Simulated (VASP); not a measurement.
# A VASP study of TmSb (LDA + U): structure first, properties next, part 6 of 9

What structure does TmSb take at this level, and what are its properties? The start is a cell from a database of measured crystal structures.

VASP 6.6.1, plane waves and PAW; the level of theory is named at each step.

Still holding for the runs below: The cell holds one magnetic atom, so no antiferromagnetic order fits into it. The k-mesh is coarse for a metal. DFT+U on an f shell has many metastable occupations, and no search among them was made.

So far, moment of the cell, from the last line of the log (μB): step 2 (full relaxation (LDA + U)) 1.64; step 4 (density, ELF and potential (LDA + U)) 1.64; step 5 (band structure (LDA + U)) 1.64; step 6 (density of states (LDA + U)) 1.69.

The database entry behind the starting cell differs from later determinations by our own check (an axis about 0.4 % long against later determinations), so it need not match the best structure at ambient conditions.

## 8. Electric field gradients (LDA + U)

This step: LDA, DFT+U (Tm f 7 eV), spin-polarised from a ferromagnetic start; plane waves and PAW (Tm, Sb) (VASP 6.6.1).

Field gradients probe how far the charge around each nucleus departs from cubic symmetry; LASPH keeps the non-spherical terms inside the spheres.

Contents of INCAR:

```
SYSTEM = TmSb
PREC = Accurate
ENCUT = 450
EDIFF = 1E-07
NELM = 150
ISMEAR = 0
SIGMA = 0.05
LREAL = .FALSE.
ALGO = Normal
GGA = CA
NBANDS = 21
ISPIN = 2
MAGMOM = 1.537 0.025
LDAU = .TRUE.
LDAUTYPE = 2
LDAUL = 3 -1
LDAUU = 7 0
LDAUJ = 0 0
LDAUPRINT = 1
LASPH = .TRUE.
LMAXMIX = 6
AMIX = 0.2
BMIX = 1E-04
AMIX_MAG = 0.8
BMIX_MAG = 1E-04
LORBIT = 11
LWAVE = .FALSE.
LCHARG = .FALSE.
KPAR = 2
LEFG = .TRUE.
```

Contents of POSCAR:

```
TmSb
1.0
    0.0000000000      3.0364002567      3.0364002567
    3.0364002567      0.0000000000      3.0364002567
    3.0364002567      3.0364002567      0.0000000000
Tm Sb
1 1
Direct
    0.5000000000      0.5000000000      0.5000000000
    0.0000000000      0.0000000000      0.0000000000
```

Contents of KPOINTS:

```
Automatic mesh
0
Gamma
6 6 6
0 0 0
```

The projector-augmented-wave data sets are Tm and Sb (PBE family, release 64).

Launch:

```console
mpirun -np 2 vasp_std
```

What it wrote:

```text
[... set-up lines as in an earlier step ...]
 entering main loop
       N       E                     dE             d eps       ncg     rms          rms(c)
DAV:   1     0.162316650016E+03    0.16232E+03   -0.88197E+03  1833   0.662E+03
DAV:   2     0.210551067154E+02   -0.14126E+03   -0.13589E+03  1722   0.749E+02
DAV:   3    -0.302699371158E+01   -0.24082E+02   -0.23668E+02  1923   0.135E+02
DAV:   4    -0.740363157954E+01   -0.43766E+01   -0.43395E+01  2638   0.470E+01
DAV:   5    -0.781416776015E+01   -0.41054E+00   -0.40930E+00  1985   0.152E+01    0.249E+01
DAV:   6    -0.117553617019E+02   -0.39412E+01   -0.78488E+01  1699   0.201E+02    0.562E+01
DAV:   7    -0.813378792134E+01    0.36216E+01   -0.12352E+01  2025   0.896E+01    0.270E+01
DAV:   8    -0.842879271013E+01   -0.29500E+00   -0.45219E+00  2377   0.796E+01    0.247E+01
DAV:   9    -0.648469406202E+01    0.19441E+01   -0.54482E+00  1874   0.193E+02    0.236E+01
DAV:  10    -0.435164905015E+01    0.21330E+01   -0.43283E+00  2326   0.666E+01    0.468E+01
DAV:  11    -0.322824630632E+01    0.11234E+01   -0.65601E-01  2327   0.903E+00    0.492E+01
DAV:  12    -0.252557002796E+01    0.70268E+00   -0.14755E-01  2487   0.724E+00    0.581E+01
DAV:  13    -0.234746638098E+01    0.17810E+00   -0.61577E-02  2404   0.200E+00    0.517E+01
DAV:  14    -0.288166742323E+01   -0.53420E+00   -0.60025E-01  1656   0.107E+01    0.440E+01
DAV:  15    -0.671912781443E+01   -0.38375E+01   -0.15266E+00  2035   0.248E+01    0.195E+01
DAV:  16    -0.840171166247E+01   -0.16826E+01   -0.35444E+00  2363   0.461E+01    0.363E+01
DAV:  17    -0.826631927312E+01    0.13539E+00   -0.73016E-01  2277   0.804E+00    0.249E+01
DAV:  18    -0.823303809497E+01    0.33281E-01   -0.52850E-02  2438   0.387E+00    0.217E+01
DAV:  19    -0.821090401774E+01    0.22134E-01   -0.34759E-02  2296   0.387E+00    0.119E+01
DAV:  20    -0.821106110147E+01   -0.15708E-03   -0.32792E-02  2385   0.272E+00    0.875E+00
DAV:  21    -0.822016795350E+01   -0.91069E-02   -0.65946E-03  2423   0.125E+00    0.762E+00
DAV:  22    -0.822105617509E+01   -0.88822E-03   -0.37266E-04  2409   0.227E-01    0.711E+00
DAV:  23    -0.823118723592E+01   -0.10131E-01   -0.14520E-02  1867   0.557E+00    0.497E+00
DAV:  24    -0.823145843689E+01   -0.27120E-03   -0.23680E-03  1826   0.327E-01    0.436E+00
DAV:  25    -0.823180417070E+01   -0.34573E-03   -0.63616E-04  2375   0.652E-01    0.384E+00
DAV:  26    -0.823158974809E+01    0.21442E-03   -0.37120E-04  1910   0.473E-01    0.370E+00
DAV:  27    -0.823158275129E+01    0.69968E-05   -0.18839E-05  2508   0.396E-02    0.369E+00
DAV:  28    -0.823163036816E+01   -0.47617E-04   -0.62036E-06  2095   0.805E-02    0.363E+00
DAV:  29    -0.823172700962E+01   -0.96641E-04   -0.12693E-04  2130   0.195E-01    0.295E+00
DAV:  30    -0.823171037645E+01    0.16633E-04   -0.28369E-04  1863   0.344E-01    0.626E-01
DAV:  31    -0.823175790120E+01   -0.47525E-04   -0.83535E-05  2255   0.157E-01    0.297E-01
DAV:  32    -0.823177927388E+01   -0.21373E-04   -0.31191E-05  2126   0.182E-01    0.140E-01
DAV:  33    -0.823178560920E+01   -0.63353E-05   -0.24176E-05  2171   0.824E-02    0.224E-01
DAV:  34    -0.823178821760E+01   -0.26084E-05   -0.43939E-06  1738   0.811E-02    0.890E-02
DAV:  35    -0.823178887411E+01   -0.65652E-06   -0.10351E-06  2238   0.233E-02    0.125E-01
DAV:  36    -0.823178803393E+01    0.84018E-06   -0.15238E-06  1932   0.309E-02    0.787E-02
DAV:  37    -0.823178824454E+01   -0.21061E-06   -0.91281E-07  1807   0.151E-02    0.303E-02
DAV:  38    -0.823178820669E+01    0.37854E-07   -0.34264E-07  1291   0.986E-03
ion   1
     0.0000000    -0.0000000    -0.0000000     0.0000000     0.0000000    -0.0000000
     0.0000642    -0.0000000    -0.0000000     0.0000000     0.0000000    -0.0000000
     0.0000885    -0.0000000    -0.0000000     0.0000000     0.0000000    -0.0000000
     0.0001218    -0.0000000    -0.0000000     0.0000000     0.0000000    -0.0000000
     0.0001678    -0.0000000    -0.0000000     0.0000000     0.0000000    -0.0000000

     0.0000000    -0.0000000    -0.0000000     0.0000000     0.0000000    -0.0000000
     0.0000642    -0.0000000    -0.0000000     0.0000000     0.0000000    -0.0000000
     0.0000885    -0.0000000    -0.0000000     0.0000000     0.0000000    -0.0000000
     0.0001218    -0.0000000    -0.0000000     0.0000000     0.0000000    -0.0000000
     0.0001678    -0.0000000    -0.0000000     0.0000000     0.0000000    -0.0000000

ion   2
     0.0000000     0.0000000     0.0000000    -0.0000000    -0.0000000    -0.0000000
     0.0000576     0.0000000     0.0000000    -0.0000000    -0.0000000    -0.0000000
     0.0000793     0.0000000     0.0000000    -0.0000000    -0.0000000    -0.0000000
     0.0001092     0.0000000     0.0000000    -0.0000000    -0.0000000    -0.0000000
     0.0001504     0.0000000     0.0000000    -0.0000000    -0.0000000    -0.0000000

     0.0000000     0.0000000     0.0000000    -0.0000000    -0.0000000    -0.0000000
     0.0000576     0.0000000     0.0000000    -0.0000000    -0.0000000    -0.0000000
     0.0000793     0.0000000     0.0000000    -0.0000000    -0.0000000    -0.0000000
     0.0001092     0.0000000     0.0000000    -0.0000000    -0.0000000    -0.0000000
     0.0001504     0.0000000     0.0000000    -0.0000000    -0.0000000    -0.0000000

   1 F= -.82317882E+01 E0= -.82185420E+01  d E =-.264925E-01  mag=     1.6410
```

The job ended after 74 s (2 MPI ranks of Intel Xeon Platinum 8488C (Sapphire Rapids), shared host; peak memory 0.36 GiB; 2.4 min of CPU time).

OUTCAR, selected parts (step 8):

```text
   NELECT =      28.0000    total number of electrons

atom =   1  type =  1  l = 3

 onsite density matrix

spin component  1

  0.9962  0.0000  0.0005  0.0000  0.0000 -0.0000  0.0000
  0.0000  0.9948  0.0000 -0.0000  0.0000 -0.0000 -0.0000
  0.0005  0.0000  0.9959 -0.0000 -0.0000 -0.0000 -0.0000
  0.0000 -0.0000 -0.0000  0.9966 -0.0000 -0.0000 -0.0000
  0.0000  0.0000 -0.0000 -0.0000  0.9959  0.0000 -0.0005
 -0.0000 -0.0000 -0.0000 -0.0000  0.0000  0.9955 -0.0000
  0.0000 -0.0000 -0.0000 -0.0000 -0.0005 -0.0000  0.9962

spin component  2

  0.6804  0.0000 -0.2427  0.0000  0.0000  0.0000 -0.0000
  0.0000  0.9933  0.0000 -0.0000  0.0000 -0.0000 -0.0000
 -0.2427  0.0000  0.8057 -0.0000 -0.0000 -0.0000 -0.0000
  0.0000 -0.0000 -0.0000  0.4924  0.0000  0.0000 -0.0000
  0.0000  0.0000 -0.0000  0.0000  0.8057  0.0000  0.2427
  0.0000 -0.0000 -0.0000  0.0000  0.0000  0.9937  0.0000
 -0.0000 -0.0000 -0.0000 -0.0000  0.2427  0.0000  0.6804

 occupancies and eigenvectors

  o =  0.4924  v =  0.0000  0.0000  0.0000  0.0000  0.0000  0.0000  0.0000  0.0000  0.0000  0.0000 -0.0005  0.6124 -0.0000 -0.7906      0.0000  0.0000  0.0000  0.0000  0.0000  0.0000  0.0000  0.0000  0.0000  0.0000  0.0000  0.0000  0.0000  0.0000
  o =  0.4924  v =  0.0000  0.0000  0.0000  0.0000  0.0000  0.0000  0.0000 -0.7906  0.0000 -0.6124  0.0000  0.0000  0.0000 -0.0000      0.0000  0.0000  0.0000  0.0000  0.0000  0.0000  0.0000  0.0000  0.0000  0.0000  0.0000  0.0000  0.0000  0.0000
  o =  0.4924  v =  0.0000  0.0000  0.0000  0.0000  0.0000  0.0000  0.0000  0.0000  0.0000 -0.0000 -1.0000 -0.0003  0.0000  0.0004      0.0000  0.0000  0.0000  0.0000  0.0000  0.0000  0.0000  0.0000  0.0000  0.0000  0.0000  0.0000  0.0000  0.0000
  o =  0.9933  v =  0.0000  0.0000  0.0000  0.0000  0.0000  0.0000  0.0000  0.0000  1.0000 -0.0000 -0.0000 -0.0000 -0.0000 -0.0000      0.0000  0.0000  0.0000  0.0000  0.0000  0.0000  0.0000  0.0000  0.0000  0.0000  0.0000  0.0000  0.0000  0.0000
  o =  0.9937  v =  0.0000  0.0000  0.0000  0.0000  0.0000  0.0000  0.0000  0.0000  0.0000  0.0000  0.0000  0.0003  1.0000  0.0002      0.0000  0.0000  0.0000  0.0000  0.0000  0.0000  0.0000  0.0000  0.0000  0.0000  0.0000  0.0000  0.0000  0.0000
  o =  0.9937  v =  0.0000  0.0000  0.0000  0.0000  0.0000  0.0000  0.0000  0.0000 -0.0000  0.0000 -0.0000 -0.7906  0.0004 -0.6124      0.0000  0.0000  0.0000  0.0000  0.0000  0.0000  0.0000  0.0000  0.0000  0.0000  0.0000  0.0000  0.0000  0.0000
  o =  0.9937  v =  0.0000  0.0000  0.0000  0.0000  0.0000  0.0000  0.0000 -0.6124  0.0000  0.7906 -0.0000 -0.0000 -0.0000  0.0000      0.0000  0.0000  0.0000  0.0000  0.0000  0.0000  0.0000  0.0000  0.0000  0.0000  0.0000  0.0000  0.0000  0.0000
  o =  0.9948  v = -0.0000  1.0000  0.0000  0.0000  0.0000  0.0000  0.0000  0.0000  0.0000  0.0000  0.0000  0.0000  0.0000  0.0000      0.0000  0.0000  0.0000  0.0000  0.0000  0.0000  0.0000  0.0000  0.0000  0.0000  0.0000  0.0000  0.0000  0.0000
  o =  0.9955  v = -0.0000 -0.0000  0.0000 -0.0000  0.0001  1.0000  0.0000  0.0000  0.0000  0.0000  0.0000  0.0000  0.0000  0.0000      0.0000  0.0000  0.0000  0.0000  0.0000  0.0000  0.0000  0.0000  0.0000  0.0000  0.0000  0.0000  0.0000  0.0000
  o =  0.9955  v = -0.6123 -0.0000  0.7905  0.0000  0.0081 -0.0000  0.0062  0.0000  0.0000  0.0000  0.0000  0.0000  0.0000  0.0000      0.0000  0.0000  0.0000  0.0000  0.0000  0.0000  0.0000  0.0000  0.0000  0.0000  0.0000  0.0000  0.0000  0.0000
  o =  0.9955  v =  0.0062  0.0000 -0.0081 -0.0000  0.7905 -0.0001  0.6123  0.0000  0.0000  0.0000  0.0000  0.0000  0.0000  0.0000      0.0000  0.0000  0.0000  0.0000  0.0000  0.0000  0.0000  0.0000  0.0000  0.0000  0.0000  0.0000  0.0000  0.0000
  o =  0.9966  v =  0.7906 -0.0000  0.6124  0.0000  0.0000 -0.0000 -0.0000  0.0000  0.0000  0.0000  0.0000  0.0000  0.0000  0.0000      0.0000  0.0000  0.0000  0.0000  0.0000  0.0000  0.0000  0.0000  0.0000  0.0000  0.0000  0.0000  0.0000  0.0000
  o =  0.9966  v =  0.0000 -0.0000  0.0000  0.0001 -0.6124 -0.0000  0.7906  0.0000  0.0000  0.0000  0.0000  0.0000  0.0000  0.0000      0.0000  0.0000  0.0000  0.0000  0.0000  0.0000  0.0000  0.0000  0.0000  0.0000  0.0000  0.0000  0.0000  0.0000
  o =  0.9966  v = -0.0000  0.0000  0.0000 -1.0000 -0.0000 -0.0000  0.0001  0.0000  0.0000  0.0000  0.0000  0.0000  0.0000  0.0000      0.0000  0.0000  0.0000  0.0000  0.0000  0.0000  0.0000  0.0000  0.0000  0.0000  0.0000  0.0000  0.0000  0.0000

 E-fermi :   4.0175

 spin component 1
 k-point     1 :       0.0000    0.0000    0.0000
  band No.  band energies     occupation
    ...
      8      -0.9799      1.00000
      9      -0.3682      1.00000
     10      -0.3682      1.00000
     11      -0.3682      1.00000
     12      -0.2236      1.00000
     13       5.4927      0.00000
     14       5.4927      0.00000
     15       5.4927      0.00000
     16       6.3126      0.00000
     17       6.3126      0.00000
    ...

 k-point     2 :       0.1667    0.0000    0.0000
  band No.  band energies     occupation
    ...
      9      -0.3751      1.00000
     10      -0.3751      1.00000
     11      -0.3678      1.00000
     12      -0.2187      1.00000
     13       3.4358      1.00000
     14       4.3620      0.00000
     15       4.3620      0.00000
     16       6.7481      0.00000
     17       6.7777      0.00000
     18       6.7777      0.00000
    ...

  Total        0.0322904      0.0322904      0.0322904     -0.0000000      0.0000000      0.0000000
  in kB        0.9240100      0.9240100      0.9240100     -0.0000000      0.0000000      0.0000000
  external PRESSURE =       0.9240100 kB  Pullay stress =       0.0000000 kB

 POSITION                                       TOTAL-FORCE (eV/Angst)
 -----------------------------------------------------------------------------------
      3.03640      3.03640      3.03640        -0.000000      0.000000      0.000000
      0.00000      0.00000      0.00000         0.000000     -0.000000     -0.000000
 -----------------------------------------------------------------------------------
    total drift:                                0.000000     -0.000000      0.000000

  FREE ENERGIE OF THE ION-ELECTRON SYSTEM (eV)
  ---------------------------------------------------
  free  energy   TOTEN  =        -8.2317882067 eV

  energy  without entropy=       -8.2052957509  energy(sigma->0) =       -8.21854198

 Electric field gradients after diagonalization (V/A^2)
 (convention: |V_zz| > |V_xx| > |V_yy|)
----------------------------------------------------------------------
 ion       V_xx      V_yy      V_zz     asymmetry (V_yy - V_xx)/ V_zz
----------------------------------------------------------------------
   1      -0.001    -0.001     0.003       0.000
   2       0.000     0.000    -0.000       0.000
----------------------------------------------------------------------

[... 9 parts as in an earlier step ...]

[... 14 further parts left out ...]
```

Numbers from this step:

- SCF cycles: 38
- bands: 21
- irreducible k-points: 16
- free energy (TOTEN): -8.232 eV
- Fermi energy: 4.018 eV
- pressure: 0.09240 GPa
- moment of the cell, from the last line of the log: 1.641 μB

Electric field gradients, by row:

| atom | Vxx (V/Å²) | Vyy (V/Å²) | Vzz (V/Å²) | asymmetry |
| --- | --- | --- | --- | --- |
| Tm1 | -0.001 | -0.001 | 0.003 | - |
| Sb2 | 0 | 0 | 0 | - |

All gradients vanish within the noise.

The run ends at a pressure of 0.09 GPa.

(Continued in part 7 of 9.)

[Lines on the potential files, build, host, timing and source positions are cut from VASP's logs without a mark.]

[Logs are printed without paths, hosts, clocks, repeated set-up lines and the standing remarks that a program may print on its own settings, such as how far it seeks lower states.]

[Hosts, paths, dates, database ids (printed as entryN), source tags and the programs' standing remarks are cut or masked in the printed files.]

[A measured line is paired with the nearest computed mode of its activity, which favours agreement.]

[In band tables of VASP the shares of atoms and orbitals are scaled to a sum of 1 inside the atoms' spheres.]
